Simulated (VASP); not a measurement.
# LaTl (Pm-3m) in VASP: a series of runs, part 2 of 2

VASP 6.6.1.

**3. Single point, PBEsol (equal xy, yz and zx shear strains of -2 %)**

File INCAR:

```
PREC = Accurate
ENCUT = 520
EDIFF = 1E-7
ISMEAR = -1
SIGMA = 0.05
LREAL = False
LASPH = True
NELM = 100
ALGO = Normal
ISIF = 2
LWAVE = False
LCHARG = False
GGA = PS
NBANDS = 19
```

File KPOINTS:

```
Automatic mesh
0
Gamma
  10 10 10
```

File POSCAR:

```
LaTl
1.0
    3.9360000000     -0.0393600000     -0.0393600000
   -0.0393600000      3.9360000000     -0.0393600000
   -0.0393600000     -0.0393600000      3.9360000000
La Tl
1 1
Direct
    0.0000000000      0.0000000000      0.0000000000
    0.5000000000      0.5000000000      0.5000000000
```

Potentials or basis: VASP PAW PBE potentials, release 64 (La, Tl_d).

Run with:

```sh
cat potpaw_PBE.64/La/POTCAR potpaw_PBE.64/Tl_d/POTCAR > POTCAR
mpirun -np 1 vasp_std > vasp.out
```

OUTCAR:

```text
PREC = Accurate
   ENCUT = 520
   EDIFF = 1E-7
   ISMEAR = -1
   LREAL = False
   LASPH = True
   NELM = 100
   ISIF = 2
   GGA = PS

 ion  position               nearest neighbor table
   1  0.000  0.000  0.000-   2 3.34   2 3.34   2 3.43   2 3.43   2 3.43   2 3.43   2 3.43   2 3.43

   2  0.500  0.500  0.500-   1 3.34   1 3.34   1 3.43   1 3.43   1 3.43   1 3.43   1 3.43   1 3.43

  LATTYP: Found a trigonal (rhomboedric) cell.
 ALAT       =     3.9363935803
 COS(alpha) =    -0.0198960208

  Lattice vectors:

 A1 = (   3.9360000000,  -0.0393600000,  -0.0393600000)
 A2 = (  -0.0393600000,   3.9360000000,  -0.0393600000)
 A3 = (  -0.0393600000,  -0.0393600000,   3.9360000000)

Analysis of symmetry for initial positions (statically):
=====================================================================
 Subroutine PRICEL returns:
 Original cell was already a primitive cell.

 Routine SETGRP: Setting up the symmetry group for a
 trigonal (rhombohedral) supercell.

 Subroutine GETGRP returns: Found 12 space group operations
 (whereof 12 operations were pure point group operations)
 out of a pool of 12 trial point group operations.

The static configuration has the point symmetry D_3d.

Analysis of symmetry for dynamics (positions and initial velocities):
=====================================================================
 Subroutine PRICEL returns:
 Original cell was already a primitive cell.

 Routine SETGRP: Setting up the symmetry group for a
 trigonal (rhombohedral) supercell.

 Subroutine GETGRP returns: Found 12 space group operations
 (whereof 12 operations were pure point group operations)
 out of a pool of 12 trial point group operations.

The dynamic configuration has the point symmetry D_3d.

 Subroutine INISYM returns: Found 12 space group operations
 (whereof 12 operations are pure point group operations),
 and found     1 'primitive' translations

[... 109 lines left out ...]
   ISMEAR =    -1;   SIGMA  =   0.05  broadening in eV -4-tet -1-fermi 0-gaus
   EFERMI_NEDOS =   21; number of points for ismear=-14 and -15
   IALGO  =     38    algorithm
   IMIX   =      4    mixing-type and parameters
     AMIX     =   0.40;   BMIX     =  1.00
     AMIX_MAG =   1.60;   BMIX_MAG =  1.00
  volume/ion in A,a.u.               =      30.48       205.68
  Fermi-wavevector in a.u.,A,eV,Ry     =   1.199869  2.267424 19.588116  1.439686
  Thomas-Fermi vector in A             =   2.335720
   LORBIT       =      0    0 simple, 1 ext, 2 COOP (PROOUT), +10 PAW based schemes
   GGA     = PS    functional components
   LHFCALC =     F    Hartree Fock is set to
   AEXX    =    0.0000 exact exchange contribution
   IVDW    =     0    specifies the selected vdW correction
   LEPSILON=     F    determine dielectric tensor
   LRPA    =     F    only Hartree local field effects (RPA)
 non-spin polarized calculation
  energy-cutoff  :      520.00
  volume of cell :       60.96
 maximum number of plane-waves:      1671
 NGX is ok and might be reduce to    30
   NGX = 15   NGY = 15   NGZ = 15

 number of electron      23.9999999 magnetization

 Free energy of the ion-electron system (eV)
  ---------------------------------------------------
  ext. energy  EPLUGINS =         0.00000000
  ---------------------------------------------------
  free energy    TOTEN  =        -8.90423481 eV

  energy without entropy =       -8.89121352  energy(sigma->0) =       -8.89772417

 E-fermi :   7.9173     XC(G=0): -10.3264

 val. band max:        7.9056899129   @ k =  -0.1000   0.4000   0.1000
 cond. band min:       7.9426533147   @ k =  -0.1000   0.5000   0.1000
 fundamental gap:      0.0369634018
 Fermi energy:         7.9172938795

 k-point     1 :       0.0000    0.0000    0.0000
  band No.  band energies     occupation
      1     -25.0052      2.00000
      2      -8.5104      2.00000
      3      -8.4765      2.00000
      4      -8.4765      2.00000
      5      -3.4423      2.00000
      6      -3.4423      2.00000
[... 505 lines left out ...]
      6      -3.3472      2.00000
[... 11 lines left out ...]
     18       9.9153      0.00000
     19       9.9480      0.00000

 [... further k-points ...]

------------------------ aborting loop because EDIFF is reached ----------------------------------------

  FORCE on cell =-STRESS in cart. coord.  units (eV):
  Direction    XX          YY          ZZ          XY          YZ          ZX
  --------------------------------------------------------------------------------------
  -------------------------------------------------------------------------------------
  Total       -0.2612137     -0.2612137     -0.2612137      0.2556162      0.2556162      0.2556162
  in kB       -6.8655041     -6.8655041     -6.8655041      6.7183836      6.7183836      6.7183836
  external PRESSURE =      -6.8655041 kB  Pullay stress =       0.0000000 kB

 VOLUME and BASIS-vectors are now :
 -----------------------------------------------------------------------------
  energy-cutoff  :      520.00
  volume of cell :       60.96
      direct lattice vectors                 reciprocal lattice vectors
     3.936000000 -0.039360000 -0.039360000     0.254116377  0.002566832  0.002566832
    -0.039360000  3.936000000 -0.039360000     0.002566832  0.254116377  0.002566832
    -0.039360000 -0.039360000  3.936000000     0.002566832  0.002566832  0.254116377

 POSITION                                       TOTAL-FORCE (eV/Angst)
 -----------------------------------------------------------------------------------
      0.00000      0.00000      0.00000        -0.000000      0.000000      0.000000
      1.92864      1.92864      1.92864         0.000000     -0.000000      0.000000
 -----------------------------------------------------------------------------------
    total drift:                                0.000000      0.000000      0.000000

  FREE ENERGIE OF THE ION-ELECTRON SYSTEM (eV)
  ---------------------------------------------------
  free  energy   TOTEN  =        -8.9042348127 eV

  energy  without entropy=       -8.8912135233  energy(sigma->0) =       -8.89772417
```

stdout:

```text
POSCAR found type information on POSCAR LaTl
 POSCAR found :  2 types and       2 ions
 scaLAPACK will be used
 -----------------------------------------------------------------------------
|                                                                             |
|                                                                             |
|     You enforced a specific xc type in the INCAR file but a different       |
|     I HOPE YOU KNOW WHAT YOU ARE DOING!                                     |
|                                                                             |
 -----------------------------------------------------------------------------

 LDA part: xc-table for (Slater+PW92), standard interpolation
 POSCAR, INCAR and KPOINTS ok, starting setup
 FFT: planning ... GRIDC
 FFT: planning ... GRID_SOFT
 FFT: planning ... GRID
 WAVECAR not read
 entering main loop
```

Wall time 3.6 min (1 thread of AMD EPYC 7R43 (Zen 3), shared host); peak memory 0.26 GiB.

Results:

| Quantity | Value |
| --- | --- |
| Free energy | -8.9042 eV |
| Pressure | -0.7 GPa |
| Band gap on the k mesh | none (metal or under the smearing width) |

Caveat: the PAW data sets were made with another functional, which shifts forces and pressure a little. The run has no spin-orbit coupling, so splittings on La, Tl are missing.

**4. Single point, PBEsol (equal xy, yz and zx shear strains of -1 %)**

File INCAR:

```
SYSTEM = LaTl
ALGO = Normal
EDIFF = 1E-7
ENCUT = 520
GGA = PS
ISIF = 2
ISMEAR = -1
LASPH = .TRUE.
LCHARG = .TRUE.
LELF = .TRUE.
LREAL = .FALSE.
LVHAR = .TRUE.
LWAVE = .FALSE.
NBANDS = 19
NELM = 100
PREC = Accurate
SIGMA = 0.05
```

File KPOINTS:

```
k-points
0
G
  10 10 10
  0 0 0
```

File POSCAR:

```
LaTl
1.0
    3.9360000000     -0.0196800000     -0.0196800000
   -0.0196800000      3.9360000000     -0.0196800000
   -0.0196800000     -0.0196800000      3.9360000000
La Tl
1 1
Direct
    0.0000000000      0.0000000000      0.0000000000
    0.5000000000      0.5000000000      0.5000000000
```

Run with:

```sh
cat potpaw_PBE.64/La/POTCAR potpaw_PBE.64/Tl_d/POTCAR > POTCAR
mpirun -np 1 vasp_std > vasp.out
```

Wall time 3.4 min (1 thread of AMD EPYC 7R43 (Zen 3), shared host); peak memory 0.27 GiB.

It converged, with:

- Free energy: -8.9098 eV
- Pressure: -0.7 GPa
- Band gap on the k mesh: none (metal or under the smearing width)

Stress tensor (GPa, compression positive):
```
-0.73  0.32  0.32
 0.32 -0.73  0.32
 0.32  0.32 -0.73
```

Levels at points of the mesh, in eV from the Fermi level:
```
           k point  band 9  band 10  band 11  band 12  band 13  band 14  band 15  band 16
(0.00, 0.00, 0.00)  -11.21    -8.00    -0.27    -0.27     1.48     1.48     1.49     1.77
(0.50, 0.00, 0.00)  -11.13    -6.05    -3.12    -0.05     0.52     0.61     1.60     1.71
(0.50, 0.50, 0.00)  -11.03    -6.31    -0.46    -0.39     0.23     1.53     1.73     1.73
(0.50, 0.50, 0.50)  -11.03    -4.71    -2.45    -2.45    -2.42     1.80     1.80     1.80
```

Caveat: the PAW data sets were made with another functional, which shifts forces and pressure a little.

**5. Single point, PBEsol (equal xy, yz and zx shear strains of +1 %)**

File INCAR:

```
PREC = Accurate
ENCUT = 520
EDIFF = 1E-6
ISMEAR = -1
SIGMA = 0.05
LREAL = False
LASPH = True
NELM = 60
ALGO = Normal
ISIF = 2
LWAVE = False
LCHARG = False
GGA = PS
NBANDS = 19
```

File KPOINTS:

```
Automatic mesh
0
Gamma
  10 10 10
```

File POSCAR:

```
LaTl
1.0
    3.9360000000      0.0196800000      0.0196800000
    0.0196800000      3.9360000000      0.0196800000
    0.0196800000      0.0196800000      3.9360000000
La Tl
1 1
Direct
    0.0000000000      0.0000000000      0.0000000000
    0.5000000000      0.5000000000      0.5000000000
```

Run with:

```sh
cat potpaw_PBE.64/La/POTCAR potpaw_PBE.64/Tl_d/POTCAR > POTCAR
mpirun -np 1 vasp_std > vasp.out
```

Run time: 2.9 min. Hardware: 1 thread of AMD EPYC 7R43 (Zen 3), shared host; peak memory 0.26 GiB.

Results (log left out):

| Property | Result |
| --- | --- |
| Free energy | -8.9100 eV |
| Pressure | -0.7 GPa |
| Band gap on the k mesh | none (metal or under the smearing width) |

Stress tensor (GPa, compression positive):
```
-0.73 -0.27 -0.27
-0.27 -0.73 -0.27
-0.27 -0.27 -0.73
```

Levels at points of the mesh, in eV from the Fermi level:
| k point | band 10 | band 11 | band 12 | band 13 | band 14 | band 15 |
| --- | --- | --- | --- | --- | --- | --- |
| (0.00, 0.00, 0.00) | -8.00 | -0.27 | -0.27 | 1.47 | 1.49 | 1.49 |
| (0.50, 0.00, 0.00) | -6.05 | -3.13 | -0.05 | 0.52 | 0.61 | 1.60 |
| (0.50, 0.50, 0.00) | -6.31 | -0.46 | -0.39 | 0.23 | 1.53 | 1.73 |
| (0.50, 0.50, 0.50) | -4.71 | -2.46 | -2.43 | -2.43 | 1.80 | 1.80 |

Caveat: the PAW data sets were made with another functional, which shifts forces and pressure a little. The run has no spin-orbit coupling, so splittings on La, Tl are missing.

**6. Single point, PBEsol (equal xy, yz and zx shear strains of +2 %)**

File INCAR:

```
SYSTEM = LaTl
  PREC = Accurate
  ENCUT = 520
  EDIFF = 1E-7
  ISMEAR = -1
  SIGMA = 0.05
  LREAL = .False.
  LASPH = .True.
  NELM = 80
  ALGO = Normal
  ISIF = 2
  LWAVE = .False.
  LCHARG = .False.
  GGA = PS
  NBANDS = 19
```

File KPOINTS:

```
regular mesh
0
Gamma
  10 10 10
  0 0 0
```

File POSCAR:

```
LaTl
1.0
    3.9360000000      0.0393600000      0.0393600000
    0.0393600000      3.9360000000      0.0393600000
    0.0393600000      0.0393600000      3.9360000000
La Tl
1 1
Direct
    0.0000000000      0.0000000000      0.0000000000
    0.5000000000      0.5000000000      0.5000000000
```

Potentials or basis: VASP PAW PBE potentials, release 64 (La, Tl_d).

Run with:

```sh
cat potpaw_PBE.64/La/POTCAR potpaw_PBE.64/Tl_d/POTCAR > POTCAR
mpirun -np 1 vasp_std > vasp.out
```

Wall time 3.6 min (1 thread of AMD EPYC 7R43 (Zen 3), shared host); peak memory 0.27 GiB.

The run converged. Its results:

```yaml
Free_energy: -8.9056 eV
Pressure: -0.7 GPa
Band_gap_on_the_k_mesh: none (metal or under the smearing width)
```

Stress tensor (GPa, compression positive):
```
-0.69 -0.50 -0.50
-0.50 -0.69 -0.50
-0.50 -0.50 -0.69
```

Levels at points of the mesh, in eV from the Fermi level:
| k point | band 9 | band 10 | band 11 | band 12 | band 13 | band 14 | band 15 | band 16 |
| --- | --- | --- | --- | --- | --- | --- | --- | --- |
| (0.00, 0.00, 0.00) | -11.19 | -8.00 | -0.27 | -0.27 | 1.47 | 1.49 | 1.49 | 1.78 |
| (0.50, 0.00, 0.00) | -11.13 | -6.05 | -3.12 | -0.07 | 0.51 | 0.65 | 1.61 | 1.72 |
| (0.50, 0.50, 0.00) | -11.03 | -6.31 | -0.48 | -0.36 | 0.23 | 1.53 | 1.73 | 1.74 |
| (0.50, 0.50, 0.50) | -11.02 | -4.71 | -2.48 | -2.41 | -2.41 | 1.80 | 1.80 | 1.82 |

Caveat: the PAW data sets were made with another functional, which shifts forces and pressure a little. Spin-orbit coupling is left out, which matters for the levels of La, Tl.

**7. The runs side by side**

```tsv
cell	gap on the mesh (eV)	pressure (GPa)
volume scaled by 1.04	none	-2.6
equal xy, yz and zx shear strains of -2 %	none	-0.7
equal xy, yz and zx shear strains of -1 %	none	-0.7
equal xy, yz and zx shear strains of +1 %	none	-0.7
equal xy, yz and zx shear strains of +2 %	none	-0.7
```

Alike in all rows: task single point; level PBEsol; potentials or basis VASP PAW PBE potentials, release 64 (La, Tl_d); no spin polarisation; k mesh 10 × 10 × 10; cutoff (eV) 520; smearing fermi-dirac 0.05 eV.

Caveats: the PAW data sets were made with another functional, which shifts forces and pressure a little.

Absolute energies hang on the potentials; compare differences alone.
